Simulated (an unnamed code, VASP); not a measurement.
# NaNiO2: VASP beside the unnamed code

Aim: how closely do two programs agree when they are given the same cell, functional and k mesh? The cell is taken from a series of VASP runs on this material, whose earlier steps may have relaxed, scaled or displaced it; both programs get it as it stands.

Method: plane waves, with VASP 6.6.1 beside it; single point at PBEsol, DFT+U, in the unnamed code.

## Step 1: Starting point

The structure is monoclinic, space group C2/m (No. 12). The conventional cell has a = 5.330 Å, b = 2.860 Å, c = 5.590 Å, α = 90.00°, β = 110.50°, γ = 90.00°. Nearest to Na lie 6 O at 2.29 to 2.34 Å. Ni has 6 O at 1.95 to 2.17 Å nearest. Nearest to O lie 3 Ni at 1.95 to 2.17 Å and 3 Na at 2.29 to 2.34 Å. Farther neighbours and most contacts between anions are not listed.

## Step 2: unnamed code: single point, PBEsol, DFT+U

The unnamed code runs on its default PAW (the set named soft_2) files.

A single point gives forces, pressure and levels at one fixed geometry, so differences don't come from the geometry; what else differs is listed under the comparison.

The input, input.yaml:

```yaml
crystal:
  lattice:
    - [5.33, -2.86, 0.0]
    - [5.33, 0.0, 0.0]
    - [-1.9576592612, 0.0, 5.2359975379]
  atoms:
    - { symbol: Na, position: [0.0, 0.5, 0.5] }
    - { symbol: Na, position: [0.5, 0.5, 0.5] }
    - { symbol: Ni, position: [0.0, 0.0, 0.0], spin: 2.0 }
    - { symbol: Ni, position: [0.5, 0.0, 0.0], spin: -2.0 }
    - { symbol: O, position: [0.0, 0.278, 0.795] }
    - { symbol: O, position: [0.5, 0.278, 0.795] }
    - { symbol: O, position: [0.0, 0.722, 0.205] }
    - { symbol: O, position: [0.5, 0.722, 0.205] }
hamiltonian:
  xc: pbesol
  pseudopotentials: { kind: paw }
  hubbard: { sites: [{ species: Ni, l: d, u_eff: 6.0 }] }
magnetization:
  spin_polarized: true
kpoints:
  mp_grid: { grid: [6, 12, 6] }
scf:
  occupations: { method: fermi_dirac, width: 0.05 }
  n_extra_bands: 10
output:
  forces: true
  stress: true
  eigenvalues: true
```

Started as:

```bash
> dft run input.yaml --threads 4 --pin off --max-ram 9216MiB --backend cpu --events-out ev --progress --plain --runs-dir out
```

Numbers of over 12 decimals in the logs are rounded to 6 here.

Output:

```text
basis.fft_grid_basis auto: the FFT boxes are laid along the combinations [[1, -1, 0], [0, 1, 0], [0, 0, 1]] of the cell's own vectors, 2.860, 5.330 and 5.590 Å long. The dense box has 20×36×40 points. Along the cell's own vectors, as sized, it would have 45×36×40, 2.25 times as many. basis.fft_grid_basis: typed keeps the cell's own vectors: state it where this run's energies or levels are differenced outside the engine with another run's, or held beside a run that keeps those vectors.
Na: projections on atomic orbitals take those of the free atom [He] 2s2 2p6 3s1, of charge +0.00 (hamiltonian.pseudopotentials.projection_atoms); the dataset's partial waves leave at most 1.8e-8 of an orbital's norm unspanned inside its sphere
Ni: projections on atomic orbitals take those of the free atom [Ne] 3s2 3p6 3d8 4s2, of charge +0.00 (hamiltonian.pseudopotentials.projection_atoms); the dataset's partial waves leave at most 1.6e-6 of an orbital's norm unspanned inside its sphere
O: projections on atomic orbitals take those of the free atom [He] 2s2 2p4, of charge +0.00 (hamiltonian.pseudopotentials.projection_atoms); the dataset's partial waves leave at most 1.9e-8 of an orbital's norm unspanned inside its sphere
scf.n_extra_bands = 10 over 39 filled bands (N_el = 78.0): the run solves 49 bands
Engine: dft, aarch64-unknown-linux-gnu
Pseudopotentials: kind: paw
Pseudopotential: Na, paw, valence charge 9, recommended cutoff 420 eV (normal), Na.paw
Pseudopotential: Ni, paw, valence charge 18, recommended cutoff 420 eV (normal), Ni.paw
Pseudopotential: O, paw, valence charge 6, recommended cutoff 420 eV (normal), O.paw
Functional definition: PBEsol
  exchange = pbesol_x
  correlation = pbesol_c
Crystal: 8 atoms, lattice volume = 79.816 Å³
Basis set: ecut = 420 eV, 1567 PW (Γ), FFT grids on a1−a2, a2, a3, exchange–correlation on 40×72×80 points (8 copies of the dense FFT grid, shifted against one another)
Bands: 49, of which v1, the nominal top of the filled ones, is band 39 counted from 1 (38 counted from 0)
Symmetry: 4 space group operations
Space group: P2/m (ITA 10), of the structure as read, at distance tolerance 4.3e-5 Å
Magnetic group: BNS 10.49 (UNI 56), of the structure as read, at distance tolerance 4.3e-5 Å
k-points: 134 of 432
Non-local potential: Na, projectors of the file, l = 0: 3, l = 1: 2, l = 2: 1
Non-local potential: Ni, projectors of the file, l = 0: 3, l = 1: 2, l = 2: 3, l = 3: 1
Non-local potential: O, projectors of the file, l = 0: 2, l = 1: 2, l = 2: 1
PAW form: soft (Blöchl's): semilocal exchange-correlation on the pseudo side does not see the compensation charge
PAW frozen core: Na, regenerated for the run's functional, and the local potential with it (the file was generated under x = pbe(κ = 0.804, μ = 0.219515), c = pbe(β = 0.066725))
PAW frozen core: Ni, regenerated for the run's functional, and the local potential with it (the file was generated under x = pbe(κ = 0.804, μ = 0.219515), c = pbe(β = 0.066725))
PAW frozen core: O, regenerated for the run's functional, and the local potential with it (the file was generated under x = pbe(κ = 0.804, μ = 0.219515), c = pbe(β = 0.066725))
PAW one-centre angular grid: Na, 110 points (default); XC on 64 Gauss nodes
PAW one-centre angular grid: Ni, 590 points (default); XC on 64 Gauss nodes
PAW one-centre angular grid: O, 110 points (default); XC on 64 Gauss nodes
Initial density: superposition of atomic densities (chi_scale 0.1, normalization cell, long waves kept (reshape's long-wave potential 0.10 eV rms))
Starting moments: Σ|m| = 4 μB on 2 of 8 sites
Starting magnetic order: antiferromagnet; a translation exchanges its spin sublattices: spin-degenerate at every k-point
Initial wavefunctions: pseudopotential atomic-orbital guess
Functional: x = pbesol(κ = 0.804, μ = 0.123457), c = pbesol(β = 0.046)
SCF iter   1: F=—  HF=-16803.779683 eV  |F-HF|=—  |Δ(HF+E_count)|=         —  Δρ=1.92e-1 (↑1.92e-1 ↓1.92e-1)  dr2=6.30e1  dr2_m=8.03e0  M=0.000 μB ∫|m|=1.329 μB  β_m=0.30  ethr=3.10e-3  ⟨swp⟩=5.8  Hψ=22399  notcnv=0  defer=10
preconditioner: auto → Kerker (q_TF=auto, 2.718 Å⁻¹)  [metal: Δε(μ)=0.003 eV  Ē_g=17.250 eV  σ=0.050 eV  W_gap=0.01  n_scr=30 (ndim 8)  ℏωp=31.7 eV  f_vac=0.000  D(μ)=6.63/eV (n_scr^D=80)]
spin=Collinear: Kerker preconditioning applied to the charge; magnetization (m = ρ↑ − ρ↓) channel mixes plain (no charge-response kernel on spin).
SCF iter   2: F=—  HF=-16797.361643 eV  |F-HF|=—  |Δ(HF+E_count)|=    6.42e0  Δρ=5.49e-2 (↑5.49e-2 ↓5.49e-2)  dr2=4.26e0  dr2_m=3.09e-1  M=0.000 μB ∫|m|=2.959 μB  β_m=0.30  ethr=3.10e-3  ⟨swp⟩=3.8  Hψ=15925  notcnv=0  defer=256
SCF iter   3: F=—  HF=-16797.797974 eV  |F-HF|=—  |Δ(HF+E_count)|=   4.36e-1  Δρ=4.00e-2 (↑4.00e-2 ↓4.00e-2)  dr2=1.33e0  dr2_m=5.50e-1  M=0.000 μB ∫|m|=2.802 μB  β_m=0.30  ethr=3.10e-3  ⟨swp⟩=3.0  Hψ=12865  notcnv=0  defer=282
SCF iter   4: F=—  HF=-16798.419349 eV  |F-HF|=—  |Δ(HF+E_count)|=   6.21e-1  Δρ=2.11e-2 (↑2.11e-2 ↓2.11e-2)  dr2=2.47e-1  dr2_m=2.65e-1  M=0.000 μB ∫|m|=2.954 μB  β_m=1.00  ethr=1.71e-3  ⟨swp⟩=3.0  Hψ=14258  notcnv=0  defer=371
[...]
Mixer restart at iter 7: flushing history
spin-set hold released at iteration 7 (site moments contracting): the magnetisation degrees of freedom join the quasi-Newton model from the next iteration; the mixer history was flushed
SCF iter   8: F=—  HF=-16799.397833 eV  |F-HF|=—  |Δ(HF+E_count)|=   9.84e-2  Δρ=3.01e-3 (↑3.01e-3 ↓3.01e-3)  dr2=5.32e-2  dr2_m=1.04e-3  M=0.000 μB ∫|m|=3.243 μB  β_m=0.62  ethr=4.90e-5  ⟨swp⟩=2.1  Hψ=10359  notcnv=0  defer=405
SCF iter   9: F=—  HF=-16799.493785 eV  |F-HF|=—  |Δ(HF+E_count)|=   9.60e-2  Δρ=2.22e-3 (↑2.22e-3 ↓2.22e-3)  dr2=2.84e-2  dr2_m=1.35e-3  M=0.000 μB ∫|m|=3.267 μB  β_m=0.81  ethr=4.90e-5  ⟨swp⟩=2.0  Hψ=9677  notcnv=0  defer=407
[...]
SCF iter  11: F=—  HF=-16799.512561 eV  |F-HF|=—  |Δ(HF+E_count)|=   2.89e-3  Δρ=1.41e-3 (↑1.41e-3 ↓1.41e-3)  dr2=4.71e-3  dr2_m=7.33e-5  M=0.000 μB ∫|m|=3.312 μB  β_m=0.95  ethr=2.78e-5  ⟨swp⟩=2.2  Hψ=9675  notcnv=0  defer=401
SCF iter  12: F=—  HF=-16799.511630 eV  |F-HF|=—  |Δ(HF+E_count)|=   9.31e-4  Δρ=3.43e-4 (↑3.43e-4 ↓3.43e-4)  dr2=4.69e-4  dr2_m=1.01e-5  M=0.000 μB ∫|m|=3.322 μB  β_m=0.90  ethr=6.04e-6  ⟨swp⟩=2.0  Hψ=10125  notcnv=0  defer=401
SCF iter  13: F=—  HF=-16799.511528 eV  |F-HF|=—  |Δ(HF+E_count)|=   1.02e-4  Δρ=3.45e-4 (↑3.45e-4 ↓3.45e-4)  dr2=3.19e-4  dr2_m=2.27e-6  M=0.000 μB ∫|m|=3.327 μB  β_m=0.95  ethr=6.01e-7  ⟨swp⟩=2.0  Hψ=10315  notcnv=0  defer=401
SCF iter  14: F=—  HF=-16799.511506 eV  |F-HF|=—  |Δ(HF+E_count)|=   2.15e-5  Δρ=1.07e-4 (↑1.07e-4 ↓1.07e-4)  dr2=2.89e-5  dr2_m=9.23e-7  M=0.000 μB ∫|m|=3.329 μB  β_m=0.88  ethr=4.09e-7  ⟨swp⟩=1.1  Hψ=6372  notcnv=0  defer=401
SCF iter  15: F=—  HF=-16799.511503 eV  |F-HF|=—  |Δ(HF+E_count)|=   3.42e-6  Δρ=3.80e-5 (↑3.80e-5 ↓3.80e-5)  dr2=2.25e-6  dr2_m=2.73e-7  M=0.000 μB ∫|m|=3.331 μB  β_m=0.94  ethr=3.71e-8  ⟨swp⟩=2.0  Hψ=8725  notcnv=0  defer=401
SCF iter  16: F=—  HF=-16799.511504 eV  |F-HF|=—  |Δ(HF+E_count)|=   6.42e-7  Δρ=1.94e-5 (↑1.94e-5 ↓1.94e-5)  dr2=7.07e-7  dr2_m=8.12e-8  M=0.000 μB ∫|m|=3.331 μB  β_m=0.97  ethr=2.89e-9  ⟨swp⟩=2.9  Hψ=11666  notcnv=0  defer=401
SCF iter  17: F=—  HF=-16799.511504 eV  |F-HF|=—  |Δ(HF+E_count)|=   3.42e-7  Δρ=1.22e-5 (↑1.22e-5 ↓1.22e-5)  dr2=2.46e-7  dr2_m=3.58e-8  M=0.000 μB ∫|m|=3.331 μB  β_m=0.99  ethr=9.06e-10  ⟨swp⟩=2.1  Hψ=10234  notcnv=0  defer=401
iter 18 met the thresholds in force, and the SCF goes on: an eigenvalue changes by 0.504 meV, over its tolerance of 0.500 meV (output.eigenvalues, Limitations)
SCF iter  18: F=-16799.511504 eV  HF=-16799.511504 eV  |F-HF|=7.72e-9  |Δ(HF+E_count)|=   1.96e-7  Δρ=3.92e-6 (↑3.92e-6 ↓3.92e-6)  dr2=1.43e-8  dr2_m=5.61e-9  M=0.000 μB ∫|m|=3.332 μB  β_m=0.99  ethr=1.28e-10  ⟨swp⟩=11.0  Hψ=27353  notcnv=0
SCF iter  19: F=-16799.511504 eV  HF=-16799.511504 eV  |F-HF|=5.32e-9  |Δ(HF+E_count)|=   7.92e-8  Δρ=1.56e-6 (↑1.56e-6 ↓1.56e-6)  dr2=1.64e-9  dr2_m=7.78e-10  M=0.000 μB ∫|m|=3.332 μB  ethr=1.84e-11  ⟨swp⟩=2.0  Hψ=18752  notcnv=0
SCF 1 converged in 19 iterations: F = -16799.511504 eV  dr2 = 1.64e-9
  greatest PAW one-centre occupation: 1.001 electrons in one spin orbital (limit 2), on the Ni atom at site 3 (counted from 0), in its partial waves of l = 1
SCF converged after 19 iterations
an eigenvalue changed by more than its tolerance at an iteration that met the thresholds in force, so the SCF went on 1 time: the last check found none over its tolerance
Magnetization: 0.0000 μB (39.0000 up, 39.0000 down)
Absolute magnetization: 3.3307 μB (∫|ρ↑−ρ↓|, with the PAW one-centre terms)
Spin contamination: 1.3140 ħ² per cell (⟨S²⟩ above its minimum at these occupations)
Per-site moments (μB) at R_I (Å): [(0.000427273, 0.945011), (-0.000427273, 0.945011), (1.145893, 0.805007), (-1.145893, 0.805007), (0.199479, 0.805007), (-0.199479, 0.805007), (0.199479, 0.805007), (-0.199479, 0.805007)]
Free energy (F): -16799.511504 eV
Harris-Foulkes:  -16799.511504 eV  (|F-HF|=5.32e-9)
Internal energy: -16799.509333 eV  (E = F + TS)
E sigma→0 (E₀):  -16799.510419 eV
Entropy (-TS):   -0.002171 eV (-0.271 meV/atom)
Fermi energy:    8.737805 eV
--- Per-component energies (eV) ---
  E_band       = -1223.104252
  E_kinetic    = 1489.571659
  E_local      = -12383.888111  (includes V_loc(G=0)·N_el)
  E_nonlocal   = 1696.093020
  E_hartree    = 4975.924104
  E_xc         = -534.435465
  E_vxc        = -688.431705  (∫ρ·V_xc dr)
  E_hubbard    = 3.688160  (on-site DFT+U / exact-exchange correction)
  E_vhub       = -41.966245  (the Hubbard potential's part of the band-sum identity)
  E_paw        = -4295.475782  (= ΣΔE_a)
  E_vpaw       = -1246.341720  (= ΣTr[D̂ρ^β])
  E_aug_tail   = 0.010182  (compensation charges beyond the density's cutoff)
  E_ewald      = -7751.642217
  E_core_change = 0.645117  (= ΣΔE_core)
  E_smearing   = -0.002171  (= −TS)
  E_closure    = -0.000000  (closes the sum)
  Σ components = -16799.511504   (vs F -16799.511504, Δ=0.00e0)
--- Forces (eV/Å), atoms counted from 1 ---
  atom   1  Na     0.00000000     0.00000000     0.00000000
  atom   2  Na     0.00000000     0.00000000     0.00000000
  atom   3  Ni     0.00000000     0.00000000     0.00000000
  atom   4  Ni     0.00000000     0.00000000     0.00000000
  atom   5  O      0.31552974     0.00000000     0.71473284
  atom   6  O      0.31552974     0.00000000     0.71473284
  atom   7  O     -0.31552974     0.00000000    -0.71473284
  atom   8  O     -0.31552974     0.00000000    -0.71473284
  max |Σ_I F_I| component: 0.00e0 eV/Å
--- Stress (GPa, compression-positive) ---
       -1.964230       0.000000      -2.065613
        0.000000      -2.969665       0.000000
       -2.065834       0.000000      -4.074746
  P = ⅓ Tr σ = -3.0029 GPa (-30.029 kbar)
--- Band table (eV; the first three rows and the last of 268) ---
  k-point 0 ↑: bands = [... 35 lower, 7.4993, 7.6875, 7.9051, 8.5953, 9.8278, 11.4947, 11.7056, 13.2135, ... 6 higher]
  k-point 1 ↑: bands = [... 35 lower, 7.3008, 7.6702, 7.8595, 8.5640, 9.8348, 11.4992, 11.7102, 13.5501, ... 6 higher]
  k-point 2 ↑: bands = [... 35 lower, 6.9611, 7.6359, 7.7974, 8.5051, 9.8480, 11.5084, 11.7110, 14.3853, ... 6 higher]
  k-point 133 ↓: bands = [... 35 lower, 7.3399, 7.4862, 7.5113, 7.5500, 9.7771, 11.3094, 11.4760, 15.9573, ... 6 higher]
Occupation matrices written to <dir>
```

Run time: 24 s. Hardware: 4 threads of Arm Neoverse V1, shared host; peak memory 1.2 GiB.

The run ends at a pressure of -3.00 GPa, with forces up to 0.78 eV/Å.

(Continued in part 2 of 2.)

[Lines on the potential files, build, host, timing and source positions are cut from VASP's logs without a mark.]

[Logs are printed without paths, hosts, clocks, repeated set-up lines and the standing remarks that a program may print on its own settings, such as how far it seeks lower states.]

[Hosts, paths, dates, database ids (printed as entryN), source tags and the programs' standing remarks are cut or masked in the printed files.]
